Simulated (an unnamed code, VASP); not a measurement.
# Cross-check of B27P26 (V_P) between VASP and the unnamed code, part 2 of 2

Wanted: the spread between two codes on one cell, functional and k mesh. Of the first pair: The structure shown is the start of the unnamed-code relaxation below; VASP solves that cell, so the two are compared at the walk's first step.

VASP 6.6.1 and the unnamed code.

So far. Step 3 (VASP: single point, r2SCAN, start cell, pair 1): The run ends at a pressure of -10.77 GPa, with forces up to 2.0 eV/Å.

## (4) Differences

Known differences besides the potentials themselves: VASP starts from the moments at which the unnamed code ended; VASP keeps PBE cores, the unnamed code makes them for the functional; fixed occupations in the unnamed code, narrow Gaussian smearing in VASP; the cutoff is 500 eV in the unnamed code and 460 eV in VASP (PREC = Accurate, projectors in real space). Total energies have different zeros and are not compared.

Forces on 7 of the 53 atoms, those with the largest forces and the largest differences (eV/Å; atoms numbered as in POSCAR):

```tsv
atom	unnamed code x, y, z	VASP x, y, z
B9	0.341, -1.266, -1.034	0.203, -1.218, -0.901
B17	-0.501, -1.628, 0.322	-0.353, -1.632, 0.217
B18	0.970, 1.565, 0.739	0.986, 1.389, 0.745
P30	-0.615, 0.119, 1.451	-0.653, 0.077, 1.528
P32	-0.689, -1.125, -0.751	-0.706, -1.137, -0.732
P34	-1.878, -0.047, -0.605	-1.862, 0.093, -0.587
P38	-1.072, -0.866, -1.296	-1.074, -0.879, -1.299
```

The forces differ by 43 meV/Å r.m.s., which is 6.7 % of the r.m.s. force of 0.650 eV/Å (both taken over all components). Moments aren't recorded for both runs of this pair, so they may hold unlike magnetic states. The cell carries a charge of -1 e against a uniform background, so its pressure also hangs on how the neutralising background is counted, and in a defect's cell a gap may be the spacing between its levels.

## (5) the unnamed code: relaxation, r2SCAN

This run makes the geometry at which the two programs are then compared.

The structure compared here is the end of the unnamed-code relaxation.

This is the run of step 2 again, met here at its other cell.

## (6) VASP: single point, r2SCAN, relaxed atoms in a fixed cell, pair 2

The same cell, functional and mesh now go to VASP, with its own data sets.

The input, INCAR:

```
SYSTEM = B27P26
PREC = Accurate
ENCUT = 460
EDIFF = 1E-06
NELM = 200
ISMEAR = 0
SIGMA = 0.01
LREAL = Auto
ALGO = Normal
METAGGA = R2SCAN
LASPH = .TRUE.
NELECT = 212
NBANDS = 144
ISPIN = 2
MAGMOM = 0 0.01 0.01 0 0 0 0.01 0.01 0.29 0.01 0.01 0.01 0 0 -0.19 0.04 0.29 0.28 0 0 0.01 0 0 0 0.04 0.01 0.04 -0 0.01 0.01 0 0 -0.01 -0.01 -0 -0 0.01 -0 0 0 -0 -0 -0 -0 -0 -0 -0 -0 0 0 -0 -0.01 -0
LORBIT = 11
LWAVE = .FALSE.
LCHARG = .FALSE.
ISIF = 2
ISYM = 0
NUPDOWN = 2
GGA_COMPAT = .FALSE.
LMIXTAU = .TRUE.
KPAR = 4
```

The input, POSCAR:

```
B27P26
1.0
    0.0000000000      7.0086929100      7.0086929100
    7.0086929100      0.0000000000      7.0086929100
    7.0086929100      7.0086929100      0.0000000000
B P
27 26
Direct
    0.0001451747      0.9998219756      0.0001505499
    0.0007914006      0.9983208315      0.3341768328
    0.0007463289      0.9983614014      0.6669847305
    0.0003587889      0.3338419412      0.9992853758
    0.0001707626      0.3330145987      0.3335561948
    0.0003412886      0.3338528805      0.6668510567
    0.0008211436      0.6663708912      0.9990331544
    0.0008070762      0.6664068272      0.3341925082
    0.9714736645      0.6751441430      0.6768959204
    0.3324490770      0.0010898645      0.0008337093
    0.3335992984      0.9983614014      0.3341317610
    0.3325372503      0.0008600739      0.6659226824
    0.3334685427      0.3339183604      0.9992520694
    0.3334656246      0.3338528805      0.3337267207
    0.3408170184      0.3109546277      0.6742024504
    0.3320474090      0.6646991032      0.0017812248
    0.3435104884      0.6751441430      0.3048590966
    0.3434610039      0.6751829920      0.6768464360
    0.6667685968      0.9997922521      0.0001540289
    0.6667651178      0.9998219756      0.3335306068
    0.6674482772      0.0010898645      0.6658345090
    0.6667682847      0.3331918830      0.0001537168
    0.6658999437      0.3338419412      0.3337442210
    0.6658666373      0.3339183604      0.6668539748
    0.6684184576      0.6646114544      0.0018038897
    0.6656477224      0.6663708912      0.3342065758
    0.6683957927      0.6646991032      0.6654328412
    0.2503973380      0.2494495116      0.2501284051
    0.2502755167      0.2518390973      0.5836609488
    0.2503025489      0.2517985800      0.9143402102
    0.2512264290      0.5840077568      0.2500313762
    0.2512989736      0.5841740956      0.9148437954
    0.2510428176      0.9138759276      0.2508448138
    0.2509935101      0.9136662406      0.5843789422
    0.2500705484      0.9163435844      0.9168450412
    0.5833183728      0.2498257458      0.2503303006
    0.5809547781      0.2517985800      0.5836879810
    0.5833124648      0.2498258212      0.9166978968
    0.5816176387      0.5839935150      0.2500013295
    0.5814583633      0.5841740956      0.5846844057
    0.5834319084      0.5830549846      0.9168173406
    0.5832782938      0.9161475570      0.2503505971
    0.5834596091      0.9163435844      0.5834559805
    0.5834532959      0.9163304746      0.9168387280
    0.9168114566      0.2494113552      0.2501968888
    0.9167429730      0.2494495116      0.5837827701
    0.9169448685      0.2498257458      0.9167038048
    0.9167656782      0.5831770265      0.2501511103
    0.9166459441      0.5840077568      0.5846118612
    0.9166158974      0.5839935150      0.9150030709
    0.9169819052      0.9161481767      0.2503673374
    0.9174593816      0.9138759276      0.5844282498
    0.9169651650      0.9161475570      0.9166637259
```

The input, KPOINTS:

```
Points of the shifted mesh
8
Reciprocal
 0.2500000000  0.2500000000  0.2500000000 1
 0.2500000000  0.2500000000  0.7500000000 1
 0.2500000000  0.7500000000  0.2500000000 1
 0.2500000000  0.7500000000  0.7500000000 1
 0.7500000000  0.2500000000  0.2500000000 1
 0.7500000000  0.2500000000  0.7500000000 1
 0.7500000000  0.7500000000  0.2500000000 1
 0.7500000000  0.7500000000  0.7500000000 1
```

Potentials, in the order of the species: B and P (PBE family, release 64).

On the command line:

```
> mpirun -np 8 vasp_std
```

Numbers of over 12 decimals in the logs are rounded to 6 here.

The program printed:

```text
[banner, memory and clock lines left out]
running    8 mpi-ranks, on    1 nodes
[...]
[... a notice as in an earlier step ...]

 [... a notice as in an earlier step ...]

 LDA part: xc-table for (None), standard interpolation
 POSCAR, INCAR and KPOINTS ok, starting setup
[...]
entering main loop
       N       E                     dE             d eps       ncg     rms          rms(c)
DAV:   1     0.510498141998E+03    0.51050E+03   -0.87722E+04  4608   0.121E+03
DAV:   2    -0.424587103151E+03   -0.93509E+03   -0.88414E+03  5576   0.214E+02
DAV:   3    -0.487811241845E+03   -0.63224E+02   -0.62217E+02  5728   0.527E+01
DAV:   4    -0.489362092476E+03   -0.15509E+01   -0.15382E+01  5784   0.867E+00
DAV:   5    -0.489409683505E+03   -0.47591E-01   -0.47467E-01  5776   0.142E+00BRMIX: very serious problems
 the old and the new charge density differ
 old charge density:   211.00000 new  212.00000
BRMIX: very serious problems
 the old and the new charge density differ
 old charge density:   211.00000 new  212.00000
BRMIX: very serious problems
 the old and the new charge density differ
 old charge density:   211.00000 new  212.00000
BRMIX: very serious problems
 the old and the new charge density differ
 old charge density:   211.00000 new  212.00000
    0.363E+01
DAV:   6    -0.463686029656E+03    0.25724E+02   -0.23342E+01  5224   0.102E+01    0.221E+01
DAV:   7    -0.435935354975E+03    0.27751E+02   -0.63241E+00  5688   0.610E+00    0.498E+00
DAV:   8    -0.441720400280E+03   -0.57850E+01   -0.89963E+00  5048   0.733E+00    0.232E+00
DAV:   9    -0.442706032021E+03   -0.98563E+00   -0.11465E+00  5472   0.281E+00    0.144E+00
[...]
DAV:  17    -0.442774830795E+03   -0.53086E-05   -0.16313E-05  5600   0.925E-03    0.426E-03
DAV:  18    -0.442774834054E+03   -0.32594E-05   -0.19000E-06  3560   0.384E-03    0.223E-03
DAV:  19    -0.442774834470E+03   -0.41560E-06   -0.38745E-07  3072   0.172E-03
   1 F= -.44277483E+03 E0= -.44277483E+03  d E =-.452674E-18  mag=     2.0000
```

OUTCAR, selected parts (step 6):

```text
  FREE ENERGIE OF THE ION-ELECTRON SYSTEM (eV)
  ---------------------------------------------------
  free  energy   TOTEN  =      -442.7748344698 eV

  energy  without entropy=     -442.7748344698  energy(sigma->0) =     -442.77483447

 magnetization (x)
# of ion       s       p       d       tot
------------------------------------------
    1        0.001   0.004   0.000   0.005
    2        0.003   0.009   0.000   0.012
    3        0.003   0.009   0.000   0.012
    4        0.001   0.002   0.000   0.003
    5        0.000   0.001   0.000   0.001
    6        0.001   0.002   0.000   0.002
    7        0.002   0.008   0.000   0.010
    8        0.002   0.008   0.000   0.010
    9        0.048   0.281   0.000   0.329
   10        0.003   0.003   0.000   0.006
   11        0.003   0.009   0.000   0.012
   12        0.002   0.003   0.000   0.005
   13        0.001   0.002   0.000   0.003
[...]
--------------------------------------------------
tot          0.167   0.747   0.000   0.914

[... 1 part as in an earlier step ...]
```

The run ends at a pressure of -10.11 GPa, with forces up to 0.026 eV/Å.

## (7) Comparison

What differs besides the data sets and the points named for the pairs above, as far as they apply: site moments are counted in spheres of each program's own size. Total energies have different zeros and are not compared.

Both answers:

```tsv
quantity	unnamed code	VASP	difference
total moment, fixed by the input (μB)	2.00	2.00	0.00
moment on B9 (μB)	0.29	0.33	-0.04
moment on B17 (μB)	0.29	0.33	-0.04
moment on B18 (μB)	0.28	0.32	-0.04
moment on B15 (μB)	-0.19	-0.22	+0.03
```

The largest component of a force difference here is 16 meV/Å. The cell carries a charge of -1 e against a uniform background, so its pressure also hangs on how the neutralising background is counted, and in a defect's cell a gap may be the spacing between its levels.

## (8) Outcome

| Property | Result |
| --- | --- |
| r.m.s. force difference (single point, r2SCAN, start cell, pair 1) | 6.7 % of the r.m.s. force |
| difference in moment on B9 (single point, r2SCAN, relaxed atoms in a fixed cell, pair 2) | -0.042 μB |

In words: The r.m.s. force difference is 6.7 % of the r.m.s. force (single point, r2SCAN, start cell, pair 1), beyond the 3 % picked in this series as the mark of a large difference. What causes the difference of the single point, r2SCAN, start cell, pair 1 pair stays open here. Such differences can come from data sets, numerical settings and the points named under the comparisons, not from the functional's error against experiment.

[Lines on the potential files, build, host, timing and source positions are cut from VASP's logs without a mark.]

[Logs are printed without paths, hosts, clocks, repeated set-up lines and the standing remarks that a program may print on its own settings, such as how far it seeks lower states.]

[Hosts, paths, dates, database ids (printed as entryN), source tags and the programs' standing remarks are cut or masked in the printed files.]

[VASP runs that did not converge can be left out without a line of their own.]
